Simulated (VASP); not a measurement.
# BW2 (I4/mcm) in VASP: further runs

The runs below take BW2 through single point, with PBEsol.

Program: VASP 6.6.1. These are calculated values, not measurements. Logs are shortened: lines on timing, memory, paths and dates and some standing lists are left out, and cuts for length are marked.

### Step 1. The cell of the first run

It takes space group I4/mcm (No. 140, tetragonal). Conventional cell: a = 5.388 Å, b = 5.388 Å, c = 4.774 Å, α = 90.00°, β = 90.00°, γ = 90.00°. B (site symmetry 422) has 8 W at 2.33 Å and 2 B at 2.39 Å within 3.1 Å. Within 3.1 Å of W (site symmetry m2m) lie 4 B at 2.33 Å and 11 W at 2.59 to 3.01 Å.

### Step 2. Single point, PBEsol (11.55 Å³/atom)

INCAR reads:

```
SYSTEM = BW2
ALGO = Normal
EDIFF = 1E-6
ENCUT = 500
GGA = PS
GGA_COMPAT = .FALSE.
ISIF = 2
ISMEAR = 0
LASPH = .TRUE.
LCHARG = .TRUE.
LELF = .TRUE.
LREAL = .FALSE.
LVHAR = .TRUE.
LWAVE = .FALSE.
NBANDS = 40
NELM = 120
PREC = Accurate
SIGMA = 0.15
```

KPOINTS reads:

```
k-points
0
G
  12 12 12
  0 0 0
```

POSCAR reads:

```
BW2
1.0
   -2.6940730581      2.6940730581      2.3872181368
    2.6940730581     -2.6940730581      2.3872181368
    2.6940730581      2.6940730581     -2.3872181368
B W
2 4
Direct
    0.2500000000      0.2500000000      0.0000000000
    0.7500000000      0.7500000000      0.0000000000
    0.6699250788      0.1699250788      0.8398501576
    0.1699250788      0.3300749212      0.5000000000
    0.3300749212      0.8300749212      0.1601498424
    0.8300749212      0.6699250788      0.5000000000
```

Potentials or basis: VASP PAW PBE potentials, release 64 (B, W_sv).

The run is started by

```
$ cat potpaw_PBE.64/B/POTCAR potpaw_PBE.64/W_sv/POTCAR > POTCAR
$ mpirun -np 1 vasp_std > vasp.out
```

OUTCAR:

```text
SYSTEM = BW2
   EDIFF = 1E-6
   ENCUT = 500
   GGA = PS
   ISIF = 2
   ISMEAR = 0
   LASPH = .TRUE.
   LREAL = .FALSE.
   NELM = 120
   PREC = Accurate

 ion  position               nearest neighbor table
   1  0.250  0.250  0.000-   6 2.33   5 2.33   3 2.33   4 2.33   5 2.33   4 2.33   6 2.33   3 2.33

   2  0.750  0.750  0.000-   5 2.33   4 2.33   3 2.33   5 2.33   6 2.33   6 2.33   3 2.33   4 2.33

   3  0.670  0.170  0.840-   1 2.33   2 2.33   1 2.33   2 2.33   5 2.59   5 2.68   5 2.68   4 2.83
                             6 2.83   6 2.83   4 2.83   6 3.01   4 3.01   4 3.01   6 3.01
   4  0.170  0.330  0.500-   2 2.33   1 2.33   1 2.33   2 2.33   6 2.59   6 2.68   6 2.68   5 2.83
                             5 2.83   3 2.83   3 2.83   3 3.01   5 3.01   3 3.01   5 3.01
   5  0.330  0.830  0.160-   1 2.33   2 2.33   1 2.33   2 2.33   3 2.59   3 2.68   3 2.68   4 2.83
                             6 2.83   6 2.83   4 2.83   4 3.01   6 3.01   6 3.01   4 3.01
   6  0.830  0.670  0.500-   1 2.33   2 2.33   2 2.33   1 2.33   4 2.59   4 2.68   4 2.68   3 2.83
                             5 2.83   5 2.83   3 2.83   5 3.01   3 3.01   3 3.01   5 3.01

  LATTYP: Found a body centered tetragonal cell.
 ALAT       =     5.3881461162
 C/A-ratio  =     0.8861000000

  Lattice vectors:

 A1 = (  -2.6940730581,   2.6940730581,   2.3872181368)
 A2 = (   2.6940730581,  -2.6940730581,   2.3872181368)
 A3 = (   2.6940730581,   2.6940730581,  -2.3872181368)

Analysis of symmetry for initial positions (statically):
=====================================================================
 Subroutine PRICEL returns:
 Original cell was already a primitive cell.

 Routine SETGRP: Setting up the symmetry group for a
 body centered tetragonal supercell.

 Subroutine GETGRP returns: Found 16 space group operations
 (whereof  8 operations were pure point group operations)
 out of a pool of 16 trial point group operations.

The static configuration has the point symmetry C_4h.
 The point group associated with its full space group is D_4h.

Analysis of symmetry for dynamics (positions and initial velocities):
=====================================================================
 Subroutine PRICEL returns:
 Original cell was already a primitive cell.

 Routine SETGRP: Setting up the symmetry group for a
 body centered tetragonal supercell.

 Subroutine GETGRP returns: Found 16 space group operations
 (whereof  8 operations were pure point group operations)
 out of a pool of 16 trial point group operations.

The dynamic configuration has the point symmetry C_4h.
 The point group associated with its full space group is D_4h.

 Subroutine INISYM returns: Found 16 space group operations
 (whereof  8 operations are pure point group operations),
 and found     1 'primitive' translations

----------------------------------------------------------------------------------------

                                     Primitive cell

  volume of cell :      69.3060

  direct lattice vectors                    reciprocal lattice vectors
    -2.694073058  2.694073058  2.387218137     0.000000000  0.185592591  0.209448811
     2.694073058 -2.694073058  2.387218137     0.185592591  0.000000000  0.209448811
     2.694073058  2.694073058 -2.387218137     0.185592591  0.185592591  0.000000000

  length of vectors
     4.496094941  4.496094941  4.496094941     0.279845340  0.279845340  0.262467560

  position of ions in fractional coordinates (direct lattice)
     0.250000000  0.250000000  0.000000000
     0.750000000  0.750000000  0.000000000
     0.669925079  0.169925079  0.839850158
     0.169925079  0.330074921  0.500000000
     0.330074921  0.830074921  0.160149842
     0.830074921  0.669925079  0.500000000

  ion indices of the primitive-cell ions
   primitive index   ion index
                 1           1
                 2           2
                 3           3
                 4           4
                 5           5
                 6           6

----------------------------------------------------------------------------------------

 KPOINTS: k-points

Automatic generation of k-mesh.
 Grid dimensions read from file:
 generate k-points for:   12   12   12

 Generating k-lattice:

  Cartesian coordinates                     Fractional coordinates (reciprocal lattice)
     0.000000000  0.015466049  0.017454068     0.083333333  0.000000000  0.000000000
     0.015466049  0.000000000  0.017454068     0.000000000  0.083333333  0.000000000
     0.015466049  0.015466049  0.000000000     0.000000000  0.000000000  0.083333333

  Length of vectors
     0.023320445  0.023320445  0.021872297

  Shift w.r.t. Gamma in fractional coordinates (k-lattice)
     0.000000000  0.000000000  0.000000000

 Subroutine IBZKPT returns following result:
 ===========================================

 Found    163 irreducible k-points:

 Following reciprocal coordinates:
            Coordinates               Weight
  0.000000  0.000000  0.000000      1.000000
  0.083333  0.000000 -0.000000      8.000000
  0.166667  0.000000  0.000000      8.000000
  0.250000  0.000000  0.000000      8.000000
  0.333333  0.000000 -0.000000      8.000000
  0.416667  0.000000  0.000000      8.000000
[... 16 lines left out ...]
  0.500000  0.166667  0.000000     16.000000
 -0.416667  0.166667 -0.000000     16.000000
 [... further k-points ...]
   k-points           NKPTS =    163   k-points in BZ     NKDIM =    163   number of bands    NBANDS=     40
   number of dos      NEDOS =    301   number of ions     NIONS =      6
   total plane-waves  NPLWV =  46656
   dimension x,y,z NGX =    36 NGY =   36 NGZ =   36
   dimension x,y,z NGXF=    72 NGYF=   72 NGZF=   72
   ions per type =               2   4
   NGX,Y,Z   is equivalent  to a cutoff of  13.31, 13.31, 13.31 a.u.
   NGXF,Y,Z  is equivalent  to a cutoff of  26.62, 26.62, 26.62 a.u.
 SYSTEM =  BW2
   PREC   = accura    normal or accurate (medium, high low for compatibility)
   ISTART =      0    job   : 0-new  1-cont  2-samecut
   ICHARG =      2    charge: 1-file 2-atom 10-const
   ISPIN  =      1    spin polarized calculation?
   LNONCOLLINEAR =      F non collinear calculations
   LSORBIT =      F    spin-orbit coupling
   LASPH  =      T    aspherical Exc in radial PAW
   ENCUT  =  500.0 eV  36.75 Ry    6.06 a.u.   8.20  8.20  8.20*2*pi/ulx,y,z
   NELM   =    120;   NELMIN=  2; NELMDL= -5     # of ELM steps
   EDIFF  = 0.1E-05   stopping-criterion for ELM
   LREAL  =      F    real-space projection
   EDIFFG = 0.1E-04   stopping-criterion for IOM
   NSW    =      0    number of steps for IOM
   IBRION =     -1    ionic relax: 0-MD 1-quasi-New 2-CG
   NFREE  =      0    steps in history (QN), initial steepest desc. (CG)
   ISIF   =      2    stress and relaxation
   ISYM   =      2    0-nonsym 1-usesym 2-fastsym
   POTIM  = 0.5000    time-step for ionic-motion
   TEBEG  =    0.0;   TEEND  =   0.0 temperature during run
   PSTRESS=    0.0 pullay stress
   NELECT =      62.0000    total number of electrons
   NUPDOWN=      -1.0000    fix difference up-down
   EMIN   =  10.00;   EMAX   =-10.00  energy-range for DOS
   EFERMI =   0.00;   METHOD = LEGACY
   ISMEAR =     0;   SIGMA  =   0.15  broadening in eV -4-tet -1-fermi 0-gaus
   EFERMI_NEDOS =   21; number of points for ismear=-14 and -15
   IALGO  =     38    algorithm
   IMIX   =      4    mixing-type and parameters
     AMIX     =   0.40;   BMIX     =  1.00
     AMIX_MAG =   1.60;   BMIX_MAG =  1.00
  volume/ion in A,a.u.               =      11.55        77.95
  Fermi-wavevector in a.u.,A,eV,Ry     =   1.577424  2.980899 33.854922  2.488267
  Thomas-Fermi vector in A             =   2.678108
   LORBIT       =      0    0 simple, 1 ext, 2 COOP (PROOUT), +10 PAW based schemes
   GGA     = PS    functional components
   LHFCALC =     F    Hartree Fock is set to
   AEXX    =    0.0000 exact exchange contribution
   IVDW    =     0    specifies the selected vdW correction
   LEPSILON=     F    determine dielectric tensor
   LRPA    =     F    only Hartree local field effects (RPA)
 non-spin polarized calculation
 Gauss-broadening in eV      SIGMA  =   0.15
  energy-cutoff  :      500.00
  volume of cell :       69.31
 maximum number of plane-waves:      1782
 NGX is ok and might be reduce to    36
   NGX = 17   NGY = 17   NGZ = 17

 number of electron      62.0000001 magnetization

 Free energy of the ion-electron system (eV)
  ---------------------------------------------------
  ext. energy  EPLUGINS =         0.00000000
  ---------------------------------------------------
  free energy    TOTEN  =       -70.83184681 eV

  energy without entropy =      -70.79967665  energy(sigma->0) =      -70.81576173

 E-fermi :  12.1959     XC(G=0): -14.0991

 val. band max:       12.1944843520   @ k =  -0.1667   0.5000   0.1667
 cond. band min:      12.2100054417   @ k =  -0.1667  -0.1667   0.1667
 fundamental gap:      0.0155210897
 Fermi energy:        12.1958709870

 k-point     1 :       0.0000    0.0000    0.0000
  band No.  band energies     occupation
      1     -61.8609      2.00000
      2     -61.7418      2.00000
      3     -61.6629      2.00000
      4     -61.6629      2.00000
      5     -26.6242      2.00000
      6     -26.4646      2.00000
[... 32 lines left out ...]
     39      18.0347      0.00000
     40      18.4635      0.00000

 k-point     2 :       0.0833    0.0000   -0.0000
  band No.  band energies     occupation
      1     -61.8575      2.00000
      2     -61.7414      2.00000
      3     -61.6653      2.00000
      4     -61.6644      2.00000
      5     -26.6369      2.00000
      6     -26.4956      2.00000
[... 32 lines left out ...]
     39      17.8367      0.00000
     40      18.4909      0.00000

 k-point     3 :       0.1667    0.0000    0.0000
  band No.  band energies     occupation
      1     -61.8474      2.00000
      2     -61.7405      2.00000
      3     -61.6723      2.00000
      4     -61.6686      2.00000
      5     -26.6657      2.00000
      6     -26.5507      2.00000
[... 32 lines left out ...]
     39      17.3826      0.00000
     40      18.2104      0.00000

 k-point     4 :       0.2500    0.0000    0.0000
  band No.  band energies     occupation
      1     -61.8318      2.00000
      2     -61.7399      2.00000
      3     -61.6826      2.00000
      4     -61.6750      2.00000
      5     -26.6951      2.00000
      6     -26.6071      2.00000
[... 32 lines left out ...]
     39      16.9744      0.00000
     40      17.7328      0.00000
[... 772 lines left out ...]
     39      16.3068      0.00000
     40      16.8382      0.00000

 k-point    23 :       0.5000    0.1667    0.0000
  band No.  band energies     occupation
      1     -61.7884      2.00000
      2     -61.7504      2.00000
      3     -61.7073      2.00000
      4     -61.6836      2.00000
      5     -26.7071      2.00000
      6     -26.6169      2.00000
[... 32 lines left out ...]
     39      16.3303      0.00000
     40      16.8438      0.00000

 k-point    24 :      -0.4167    0.1667   -0.0000
  band No.  band energies     occupation
      1     -61.8089      2.00000
      2     -61.7455      2.00000
      3     -61.6994      2.00000
      4     -61.6758      2.00000
      5     -26.6682      2.00000
      6     -26.6122      2.00000
[... 32 lines left out ...]
     39      16.5995      0.00000
     40      17.1773      0.00000

 [... further k-points ...]

------------------------ aborting loop because EDIFF is reached ----------------------------------------

  FORCE on cell =-STRESS in cart. coord.  units (eV):
  Direction    XX          YY          ZZ          XY          YZ          ZX
  --------------------------------------------------------------------------------------
  -------------------------------------------------------------------------------------
  Total       10.2904700     10.2904700      5.4699988      0.0000000      0.0000000      0.0000000
  in kB      237.8893283    237.8893283    126.4523722      0.0000000      0.0000000      0.0000000
  external PRESSURE =     200.7436763 kB  Pullay stress =       0.0000000 kB

 VOLUME and BASIS-vectors are now :
 -----------------------------------------------------------------------------
  energy-cutoff  :      500.00
  volume of cell :       69.31
      direct lattice vectors                 reciprocal lattice vectors
    -2.694073058  2.694073058  2.387218137     0.000000000  0.185592591  0.209448811
     2.694073058 -2.694073058  2.387218137     0.185592591  0.000000000  0.209448811
     2.694073058  2.694073058 -2.387218137     0.185592591  0.185592591  0.000000000

 POSITION                                       TOTAL-FORCE (eV/Angst)
 -----------------------------------------------------------------------------------
      0.00000      0.00000      1.19361         0.000000      0.000000      0.000000
      0.00000      0.00000      3.58083         0.000000      0.000000      0.000000
      0.91558      3.60965      0.00000         0.070043      0.070043      0.000000
      1.77849      0.91558      0.00000        -0.070043      0.070043     -0.000000
      1.77849     -0.91558      2.38722        -0.070043     -0.070043     -0.000000
      0.91558      1.77849      2.38722         0.070043     -0.070043     -0.000000
 -----------------------------------------------------------------------------------
    total drift:                                0.000000      0.000000     -0.000000

  FREE ENERGIE OF THE ION-ELECTRON SYSTEM (eV)
  ---------------------------------------------------
  free  energy   TOTEN  =       -70.8318468077 eV

  energy  without entropy=      -70.7996766511  energy(sigma->0) =      -70.81576173
```

It took 9 min on 1 thread of Oxide Virtual Turin-like, shared host; peak memory 0.4 GiB.

What came out:

| Item | Value |
| --- | --- |
| Free energy | -70.8318 eV |
| Pressure | 20.1 GPa |
| Largest force | 0.099 eV/Å |
| Band gap on the k mesh | zero (bands 31 and 32 overlap by 1.16 eV) |

Forces on the atoms (eV/Å):
```
B    0.000  0.000  0.000
B    0.000  0.000  0.000
W    0.070  0.070  0.000
W   -0.070  0.070  0.000
W   -0.070 -0.070  0.000
W    0.070 -0.070  0.000
```

Caveat: the stress differs along the axes, from 13 to 24 GPa; the PAW data sets were made with another functional, which shifts forces and pressure a little; spin-orbit coupling is left out, which moves the levels of the heavy elements.

### Step 3. Single point, PBEsol (13.30 Å³/atom)

This run uses another cell than the first one, of 13.30 Å³/atom.

INCAR reads:

```
PREC     = Accurate       # precision mode
ENCUT    = 500            # plane-wave cutoff, eV
EDIFF    = 1E-6           # SCF threshold, eV
ISMEAR   = 0              # smearing method
SIGMA    = 0.15           # smearing width, eV
LREAL    = F              # projectors in reciprocal space
LASPH    = T              # aspherical terms in the spheres
NELM     = 120            # most SCF steps
ALGO     = Normal         # electronic algorithm
ISIF     = 2              # what is computed and relaxed
LWAVE    = F              # write WAVECAR
LCHARG   = F              # write CHGCAR
GGA      = PS             # functional
NBANDS   = 40             # bands
GGA_COMPAT= F
```

KPOINTS reads:

```
regular mesh
0
Gamma
  12 12 12
```

Edit POSCAR of step 2 so:

```diff
@@ -2,5 +2,5 @@
 1.0
-   -2.6940730581      2.6940730581      2.3872181368
-    2.6940730581     -2.6940730581      2.3872181368
-    2.6940730581      2.6940730581     -2.3872181368
+   -2.8387056854      2.8387056854      2.4753513577
+    2.8387056854     -2.8387056854      2.4753513577
+    2.8387056854      2.8387056854     -2.4753513577
 B W
```

Potentials or basis: VASP PAW PBE potentials, release 64 (B, W_sv).

The run is started by

```
$ cat potpaw_PBE.64/B/POTCAR potpaw_PBE.64/W_sv/POTCAR > POTCAR
$ mpirun -np 1 vasp_std > vasp.out
```

Wall time 12 min (1 thread of Oxide Virtual Turin-like, shared host); peak memory 0.43 GiB.

Results (log left out):

```yaml
Free_energy: -70.4983 eV
Pressure: -25.9 GPa
Largest_force: 0.168 eV/Å
Band_gap_on_the_k_mesh: zero (bands 31 and 32 overlap by 0.86 eV)
```

Forces on the atoms (eV/Å):
```
B    0.000  0.000  0.000
B    0.000  0.000  0.000
W    0.119  0.119  0.000
W   -0.119  0.119  0.000
W   -0.119 -0.119  0.000
W    0.119 -0.119  0.000
```

Stress tensor (GPa, compression positive):
```
-24.62   0.00   0.00
  0.00 -24.62   0.00
  0.00   0.00 -28.51
```

Levels at points of the mesh, in eV from the Fermi level:
| k point | band 27 | band 28 | band 29 | band 30 | band 31 | band 32 | band 33 | band 34 | band 35 | band 36 |
| --- | --- | --- | --- | --- | --- | --- | --- | --- | --- | --- |
| (0.00, 0.00, 0.00) | -3.17 | -2.55 | -1.58 | -0.98 | -0.06 | 0.84 | 0.84 | 1.30 | 2.19 | 2.19 |
| (0.50, 0.00, 0.00) | -2.57 | -2.57 | -1.70 | -1.70 | 0.28 | 0.28 | 1.74 | 1.74 | 2.27 | 2.27 |
| (0.50, 0.50, 0.00) | -2.79 | -2.06 | -1.16 | -0.60 | -0.36 | 0.32 | 0.35 | 0.53 | 2.37 | 3.33 |
| (0.50, 0.50, 0.50) | -1.83 | -1.65 | -1.64 | -1.64 | -0.92 | -0.02 | -0.02 | 0.31 | 0.96 | 2.30 |

Caveat: the cell stands under tension; the PAW data sets were made with another functional, which shifts forces and pressure a little; spin-orbit coupling is left out, which moves the levels of the heavy elements.
